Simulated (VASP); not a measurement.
# La3Zn (Pm-3m) in VASP: a series of runs

La3Zn is run at these levels: PBEsol; tasks: single point.

Program: VASP 6.6.1. These are calculated values, not measurements. Logs are shortened: lines on timing, memory, paths and dates and some standing lists are left out, and cuts for length are marked.

## 1. The cell of the first run

Symmetry: Pm-3m, No. 221, cubic system. The conventional cell has a = 4.612 Å, b = 4.612 Å, c = 4.612 Å, α = 90.00°, β = 90.00°, γ = 90.00°. La (site symmetry 4/mmm) has 8 La at 3.26 Å and 4 Zn at 3.26 Å within 4.3 Å. Within 4.3 Å of Zn (site symmetry m-3m) lie 12 La at 3.26 Å.

## 2. Single point, PBEsol

INCAR reads:

```
SYSTEM = La3Zn
PREC = Accurate
ENCUT = 520
EDIFF = 1E-7
ISMEAR = 1
SIGMA = 0.1
LREAL = .FALSE.
LASPH = .TRUE.
NELM = 60
ALGO = Normal
ISIF = 2
LWAVE = .FALSE.
LCHARG = .FALSE.
GGA = PS
NBANDS = 30
```

KPOINTS reads:

```
Automatic mesh
0
G
  5 5 5
  0 0 0
```

POSCAR reads:

```
La3Zn
1.0
    4.6123917621      0.0000000000      0.0000000000
    0.0000000000      4.6123917621      0.0000000000
    0.0000000000      0.0000000000      4.6123917621
La Zn
3 1
Direct
    0.0000000000      0.5000000000      0.5000000000
    0.5000000000      0.0000000000      0.5000000000
    0.5000000000      0.5000000000      0.0000000000
    0.0000000000      0.0000000000      0.0000000000
```

Potentials or basis: VASP PAW PBE potentials, release 64 (La, Zn).

Run with:

```sh
$ cat potpaw_PBE.64/La/POTCAR potpaw_PBE.64/Zn/POTCAR > POTCAR
$ mpirun -np 1 vasp_std > vasp.out
```

OUTCAR:

```text
SYSTEM = La3Zn
   PREC = Accurate
   ENCUT = 520
   EDIFF = 1E-7
   ISMEAR = 1
   LREAL = .FALSE.
   LASPH = .TRUE.
   NELM = 60
   ISIF = 2
   GGA = PS

 ion  position               nearest neighbor table
   1  0.000  0.500  0.500-   2 3.26   3 3.26   4 3.26   3 3.26   4 3.26   2 3.26   4 3.26   4 3.26
                             2 3.26   3 3.26   3 3.26   2 3.26
   2  0.500  0.000  0.500-   1 3.26   3 3.26   4 3.26   3 3.26   4 3.26   1 3.26   3 3.26   3 3.26
                             1 3.26   4 3.26   4 3.26   1 3.26
   3  0.500  0.500  0.000-   1 3.26   2 3.26   4 3.26   1 3.26   2 3.26   2 3.26   4 3.26   2 3.26
                             1 3.26   4 3.26   1 3.26   4 3.26
   4  0.000  0.000  0.000-   1 3.26   2 3.26   3 3.26   1 3.26   2 3.26   1 3.26   3 3.26   1 3.26
                             2 3.26   3 3.26   2 3.26   3 3.26

  LATTYP: Found a simple cubic cell.
 ALAT       =     4.6123917621

  Lattice vectors:

 A1 = (   4.6123917621,   0.0000000000,   0.0000000000)
 A2 = (   0.0000000000,   4.6123917621,   0.0000000000)
 A3 = (   0.0000000000,   0.0000000000,   4.6123917621)

Analysis of symmetry for initial positions (statically):
=====================================================================
 Subroutine PRICEL returns:
 Original cell was already a primitive cell.

 Routine SETGRP: Setting up the symmetry group for a
 simple cubic supercell.

 Subroutine GETGRP returns: Found 48 space group operations
 (whereof 48 operations were pure point group operations)
 out of a pool of 48 trial point group operations.

The static configuration has the point symmetry O_h .

Analysis of symmetry for dynamics (positions and initial velocities):
=====================================================================
 Subroutine PRICEL returns:
 Original cell was already a primitive cell.

 Routine SETGRP: Setting up the symmetry group for a
 simple cubic supercell.

 Subroutine GETGRP returns: Found 48 space group operations
 (whereof 48 operations were pure point group operations)
 out of a pool of 48 trial point group operations.

The dynamic configuration has the point symmetry O_h .

 Subroutine INISYM returns: Found 48 space group operations
 (whereof 48 operations are pure point group operations),
 and found     1 'primitive' translations

----------------------------------------------------------------------------------------

                                     Primitive cell

[... 79 lines left out ...]
   EDIFF  = 0.1E-06   stopping-criterion for ELM
   LREAL  =      F    real-space projection
   EDIFFG = 0.1E-05   stopping-criterion for IOM
   NSW    =      0    number of steps for IOM
   IBRION =     -1    ionic relax: 0-MD 1-quasi-New 2-CG
   NFREE  =      0    steps in history (QN), initial steepest desc. (CG)
   ISIF   =      2    stress and relaxation
   ISYM   =      2    0-nonsym 1-usesym 2-fastsym
   POTIM  = 0.5000    time-step for ionic-motion
   TEBEG  =    0.0;   TEEND  =   0.0 temperature during run
   PSTRESS=    0.0 pullay stress
   NELECT =      45.0000    total number of electrons
   NUPDOWN=      -1.0000    fix difference up-down
   EMIN   =  10.00;   EMAX   =-10.00  energy-range for DOS
   EFERMI =   0.00;   METHOD = LEGACY
   ISMEAR =     1;   SIGMA  =   0.10  broadening in eV -4-tet -1-fermi 0-gaus
   EFERMI_NEDOS =   21; number of points for ismear=-14 and -15
   IALGO  =     38    algorithm
   IMIX   =      4    mixing-type and parameters
     AMIX     =   0.40;   BMIX     =  1.00
     AMIX_MAG =   1.60;   BMIX_MAG =  1.00
  volume/ion in A,a.u.               =      24.53       165.54
  Fermi-wavevector in a.u.,A,eV,Ry     =   1.262465  2.385714 21.685222  1.593819
  Thomas-Fermi vector in A             =   2.395872
   LORBIT       =      0    0 simple, 1 ext, 2 COOP (PROOUT), +10 PAW based schemes
   GGA     = PS    functional components
   LHFCALC =     F    Hartree Fock is set to
   AEXX    =    0.0000 exact exchange contribution
   IVDW    =     0    specifies the selected vdW correction
   LEPSILON=     F    determine dielectric tensor
   LRPA    =     F    only Hartree local field effects (RPA)
 non-spin polarized calculation
 Methfessel and Paxton  Order N= 1 SIGMA  =   0.10
  energy-cutoff  :      520.00
  volume of cell :       98.12
 maximum number of plane-waves:      2664
 NGX is ok and might be reduce to    36
   NGX = 17   NGY = 17   NGZ = 17

 number of electron      44.9999982 magnetization

 Free energy of the ion-electron system (eV)
  ---------------------------------------------------
  ext. energy  EPLUGINS =         0.00000000
  ---------------------------------------------------
  free energy    TOTEN  =       -17.51649895 eV

  energy without entropy =      -17.51527640  energy(sigma->0) =      -17.51609143

 E-fermi :   9.5924     XC(G=0): -11.0683

 val. band max:        9.4946684940   @ k =   0.4000   0.4000   0.2000
 cond. band min:       9.6227902221   @ k =   0.4000   0.2000   0.2000
 fundamental gap:      0.1281217281
 Fermi energy:         9.5924014664

 k-point     1 :       0.0000    0.0000    0.0000
  band No.  band energies     occupation
      1     -23.2362      2.00000
      2     -22.3577      2.00000
      3     -22.3577      2.00000
      4      -7.9578      2.00000
      5      -7.9578      2.00000
      6      -7.9578      2.00000
[... 319 lines left out ...]
     29      11.3608     -0.00000
     30      11.6863      0.00000

------------------------ aborting loop because EDIFF is reached ----------------------------------------

  FORCE on cell =-STRESS in cart. coord.  units (eV):
  Direction    XX          YY          ZZ          XY          YZ          ZX
  --------------------------------------------------------------------------------------
  -------------------------------------------------------------------------------------
  Total        5.0419693      5.0419693      5.0419693     -0.0000000      0.0000000     -0.0000000
  in kB       82.3250896     82.3250896     82.3250896     -0.0000000      0.0000000     -0.0000000
  external PRESSURE =      82.3250896 kB  Pullay stress =       0.0000000 kB

 VOLUME and BASIS-vectors are now :
 -----------------------------------------------------------------------------
  energy-cutoff  :      520.00
  volume of cell :       98.12
      direct lattice vectors                 reciprocal lattice vectors
     4.612391762  0.000000000  0.000000000     0.216807256  0.000000000  0.000000000
     0.000000000  4.612391762  0.000000000     0.000000000  0.216807256  0.000000000
     0.000000000  0.000000000  4.612391762     0.000000000  0.000000000  0.216807256

 POSITION                                       TOTAL-FORCE (eV/Angst)
 -----------------------------------------------------------------------------------
      0.00000      2.30620      2.30620         0.000000      0.000000      0.000000
      2.30620      0.00000      2.30620         0.000000      0.000000      0.000000
      2.30620      2.30620      0.00000         0.000000      0.000000      0.000000
      0.00000      0.00000      0.00000         0.000000      0.000000      0.000000
 -----------------------------------------------------------------------------------
    total drift:                                0.000000      0.000000      0.000000

  FREE ENERGIE OF THE ION-ELECTRON SYSTEM (eV)
  ---------------------------------------------------
  free  energy   TOTEN  =       -17.5164989499 eV

  energy  without entropy=      -17.5152764035  energy(sigma->0) =      -17.51609143
```

stdout:

```text
POSCAR found type information on POSCAR LaZn
 POSCAR found :  2 types and       4 ions
 scaLAPACK will be used
 -----------------------------------------------------------------------------
|                                                                             |
|                                                                             |
|     You enforced a specific xc type in the INCAR file but a different       |
|     I HOPE YOU KNOW WHAT YOU ARE DOING!                                     |
|                                                                             |
 -----------------------------------------------------------------------------

 LDA part: xc-table for (Slater+PW92), standard interpolation
 POSCAR, INCAR and KPOINTS ok, starting setup
 FFT: planning ... GRIDC
 FFT: planning ... GRID_SOFT
 FFT: planning ... GRID
 WAVECAR not read
 entering main loop
```

Run time: 90 s. Hardware: 1 thread of Intel Xeon 8259CL, shared host; peak memory 0.22 GiB.

What came out:

- Free energy: -17.5165 eV
- Pressure: 8.2 GPa
- Band gap on the k mesh: zero (an odd number of electrons rules out a gap without spin polarisation)

Caveat: the cell stands under pressure; the PAW data sets were made with another functional, which shifts forces and pressure a little; spin-orbit coupling is left out, which moves the levels of the heavy elements.

## 3. Single point, PBEsol

This run uses another cell than the first one, of 25.30 Å³/atom.

INCAR reads:

```
SYSTEM = La3Zn
ALGO = Normal
EDIFF = 1E-6
ENCUT = 520
GGA = PS
ISIF = 2
ISMEAR = 1
LASPH = .True.
LCHARG = .True.
LELF = .True.
LREAL = .False.
LVHAR = .True.
LWAVE = .False.
NBANDS = 30
NELM = 100
PREC = Accurate
SIGMA = 0.1
```

KPOINTS reads:

```
k-points
0
Gamma
  5 5 5
  0 0 0
```

POSCAR reads:

```
La3Zn
1.0
    4.6602726698      0.0000000000      0.0000000000
    0.0000000000      4.6602726698      0.0000000000
    0.0000000000      0.0000000000      4.6602726698
La Zn
3 1
Direct
    0.0000000000      0.5000000000      0.5000000000
    0.5000000000      0.0000000000      0.5000000000
    0.5000000000      0.5000000000      0.0000000000
    0.0000000000      0.0000000000      0.0000000000
```

Potentials or basis: VASP PAW PBE potentials, release 64 (La, Zn).

Run with:

```sh
$ cat potpaw_PBE.64/La/POTCAR potpaw_PBE.64/Zn/POTCAR > POTCAR
$ mpirun -np 1 vasp_std > vasp.out
```

OUTCAR:

```text
SYSTEM = La3Zn
   EDIFF = 1E-6
   ENCUT = 520
   GGA = PS
   ISIF = 2
   ISMEAR = 1
   LASPH = .True.
   LREAL = .False.
   NELM = 100
   PREC = Accurate

 ion  position               nearest neighbor table
   1  0.000  0.500  0.500-   2 3.30   3 3.30   4 3.30   3 3.30   4 3.30   2 3.30   4 3.30   4 3.30
                             2 3.30   3 3.30   3 3.30   2 3.30
   2  0.500  0.000  0.500-   1 3.30   3 3.30   4 3.30   3 3.30   4 3.30   1 3.30   3 3.30   3 3.30
                             1 3.30   4 3.30   4 3.30   1 3.30
   3  0.500  0.500  0.000-   1 3.30   2 3.30   4 3.30   1 3.30   2 3.30   2 3.30   4 3.30   2 3.30
                             1 3.30   4 3.30   1 3.30   4 3.30
   4  0.000  0.000  0.000-   1 3.30   2 3.30   3 3.30   1 3.30   2 3.30   1 3.30   3 3.30   1 3.30
                             2 3.30   3 3.30   2 3.30   3 3.30

  LATTYP: Found a simple cubic cell.
 ALAT       =     4.6602726698

  Lattice vectors:

 A1 = (   4.6602726698,   0.0000000000,   0.0000000000)
 A2 = (   0.0000000000,   4.6602726698,   0.0000000000)
 A3 = (   0.0000000000,   0.0000000000,   4.6602726698)

Analysis of symmetry for initial positions (statically):
=====================================================================
 Subroutine PRICEL returns:
 Original cell was already a primitive cell.

 Routine SETGRP: Setting up the symmetry group for a
 simple cubic supercell.

 Subroutine GETGRP returns: Found 48 space group operations
 (whereof 48 operations were pure point group operations)
 out of a pool of 48 trial point group operations.

The static configuration has the point symmetry O_h .

Analysis of symmetry for dynamics (positions and initial velocities):
=====================================================================
 Subroutine PRICEL returns:
 Original cell was already a primitive cell.

 Routine SETGRP: Setting up the symmetry group for a
 simple cubic supercell.
[... 111 lines left out ...]
   IALGO  =     38    algorithm
   IMIX   =      4    mixing-type and parameters
     AMIX     =   0.40;   BMIX     =  1.00
     AMIX_MAG =   1.60;   BMIX_MAG =  1.00
  volume/ion in A,a.u.               =      25.30       170.75
  Fermi-wavevector in a.u.,A,eV,Ry     =   1.249494  2.361202 21.241911  1.561236
  Thomas-Fermi vector in A             =   2.383532
   LORBIT       =      0    0 simple, 1 ext, 2 COOP (PROOUT), +10 PAW based schemes
   GGA     = PS    functional components
   LHFCALC =     F    Hartree Fock is set to
   AEXX    =    0.0000 exact exchange contribution
   IVDW    =     0    specifies the selected vdW correction
   LEPSILON=     F    determine dielectric tensor
   LRPA    =     F    only Hartree local field effects (RPA)
 non-spin polarized calculation
 Methfessel and Paxton  Order N= 1 SIGMA  =   0.10
  energy-cutoff  :      520.00
  volume of cell :      101.21
 maximum number of plane-waves:      2777
 NGX is ok and might be reduce to    36
   NGX = 17   NGY = 17   NGZ = 17

 number of electron      44.9999971 magnetization

 Free energy of the ion-electron system (eV)
  ---------------------------------------------------
  ext. energy  EPLUGINS =         0.00000000
  ---------------------------------------------------
  free energy    TOTEN  =       -17.65536590 eV

  energy without entropy =      -17.65487947  energy(sigma->0) =      -17.65520376

 E-fermi :   9.2487     XC(G=0): -10.9237

 val. band max:        9.1460272580   @ k =   0.4000   0.4000   0.2000
 cond. band min:       9.2789792222   @ k =   0.4000   0.4000   0.2000
 fundamental gap:      0.1329519643
 Fermi energy:         9.2486622976

 k-point     1 :       0.0000    0.0000    0.0000
  band No.  band energies     occupation
      1     -23.5688      2.00000
      2     -22.7778      2.00000
      3     -22.7778      2.00000
      4      -8.2299      2.00000
      5      -8.2299      2.00000
      6      -8.2299      2.00000
[... 319 lines left out ...]
     29      10.9901     -0.00000
     30      11.3139      0.00000

------------------------ aborting loop because EDIFF is reached ----------------------------------------

  FORCE on cell =-STRESS in cart. coord.  units (eV):
  Direction    XX          YY          ZZ          XY          YZ          ZX
  --------------------------------------------------------------------------------------
  -------------------------------------------------------------------------------------
  Total        3.9153335      3.9153335      3.9153335     -0.0000000      0.0000000      0.0000000
  in kB       61.9791132     61.9791132     61.9791132     -0.0000000      0.0000000      0.0000000
  external PRESSURE =      61.9791132 kB  Pullay stress =       0.0000000 kB

 VOLUME and BASIS-vectors are now :
 -----------------------------------------------------------------------------
  energy-cutoff  :      520.00
  volume of cell :      101.21
      direct lattice vectors                 reciprocal lattice vectors
     4.660272670  0.000000000  0.000000000     0.214579719  0.000000000  0.000000000
     0.000000000  4.660272670  0.000000000     0.000000000  0.214579719  0.000000000
     0.000000000  0.000000000  4.660272670     0.000000000  0.000000000  0.214579719

 POSITION                                       TOTAL-FORCE (eV/Angst)
 -----------------------------------------------------------------------------------
      0.00000      2.33014      2.33014         0.000000      0.000000      0.000000
      2.33014      0.00000      2.33014         0.000000      0.000000      0.000000
      2.33014      2.33014      0.00000         0.000000      0.000000      0.000000
      0.00000      0.00000      0.00000         0.000000      0.000000      0.000000
 -----------------------------------------------------------------------------------
    total drift:                                0.000000      0.000000      0.000000

  FREE ENERGIE OF THE ION-ELECTRON SYSTEM (eV)
  ---------------------------------------------------
  free  energy   TOTEN  =       -17.6553659018 eV

  energy  without entropy=      -17.6548794690  energy(sigma->0) =      -17.65520376
```

Run time: 85 s. Hardware: 1 thread of Intel Xeon 8259CL, shared host; peak memory 0.22 GiB.

Results:

```
Free energy            : -17.6554 eV
Pressure               : 6.2 GPa
Band gap on the k mesh : zero (an odd number of electrons rules out a gap without spin polarisation)
```

Levels at points of the mesh, in eV from the Fermi level:
```csv
k point,band 20,band 21,band 22,band 23,band 24,band 25,band 26,band 27
"(0.00, 0.00, 0.00)",-1.35,-1.35,-1.35,-1.12,-1.12,1.42,1.42,1.42
```

Caveat: the cell stands under pressure; the PAW data sets were made with another functional, which shifts forces and pressure a little; spin-orbit coupling is left out, which moves the levels of the heavy elements.

## 4. Single point, PBEsol

This run uses another cell than the first one, of 26.17 Å³/atom.

INCAR reads:

```
SYSTEM = La3Zn
  PREC = Accurate
  ENCUT = 520
  EDIFF = 1E-6
  ISMEAR = 1
  SIGMA = 0.1
  LREAL = .FALSE.
  LASPH = .TRUE.
  NELM = 80
  ALGO = Normal
  ISIF = 2
  LWAVE = .FALSE.
  LCHARG = .FALSE.
  GGA = PS
  NBANDS = 30
```

KPOINTS reads:

```
regular mesh
0
G
  5 5 5
  0 0 0
```

POSCAR reads:

```
La3Zn
1.0
    4.7128772556      0.0000000000      0.0000000000
    0.0000000000      4.7128772556      0.0000000000
    0.0000000000      0.0000000000      4.7128772556
La Zn
3 1
Direct
    0.0000000000      0.5000000000      0.5000000000
    0.5000000000      0.0000000000      0.5000000000
    0.5000000000      0.5000000000      0.0000000000
    0.0000000000      0.0000000000      0.0000000000
```

Run with:

```sh
$ cat potpaw_PBE.64/La/POTCAR potpaw_PBE.64/Zn/POTCAR > POTCAR
$ mpirun -np 1 vasp_std > vasp.out
```

Wall time 95 s (1 thread of Intel Xeon 8259CL, shared host); peak memory 0.22 GiB.

Results (log left out):

| Item | Value |
| --- | --- |
| Free energy | -17.7679 eV |
| Pressure | 4.2 GPa |
| Band gap on the k mesh | zero (an odd number of electrons rules out a gap without spin polarisation) |

Levels at points of the mesh, in eV from the Fermi level:
| k point | band 21 | band 22 | band 23 | band 24 | band 25 | band 26 |
| --- | --- | --- | --- | --- | --- | --- |
| (0.00, 0.00, 0.00) | -1.28 | -1.28 | -1.07 | -1.07 | 1.40 | 1.40 |

Caveat: the cell stands under pressure; the PAW data sets were made with another functional, which shifts forces and pressure a little; spin-orbit coupling is left out, which moves the levels of the heavy elements.

(Continued in part 2 of 2.)

The gap in the log of VASP goes by the Fermi energy; the results here count the filled bands.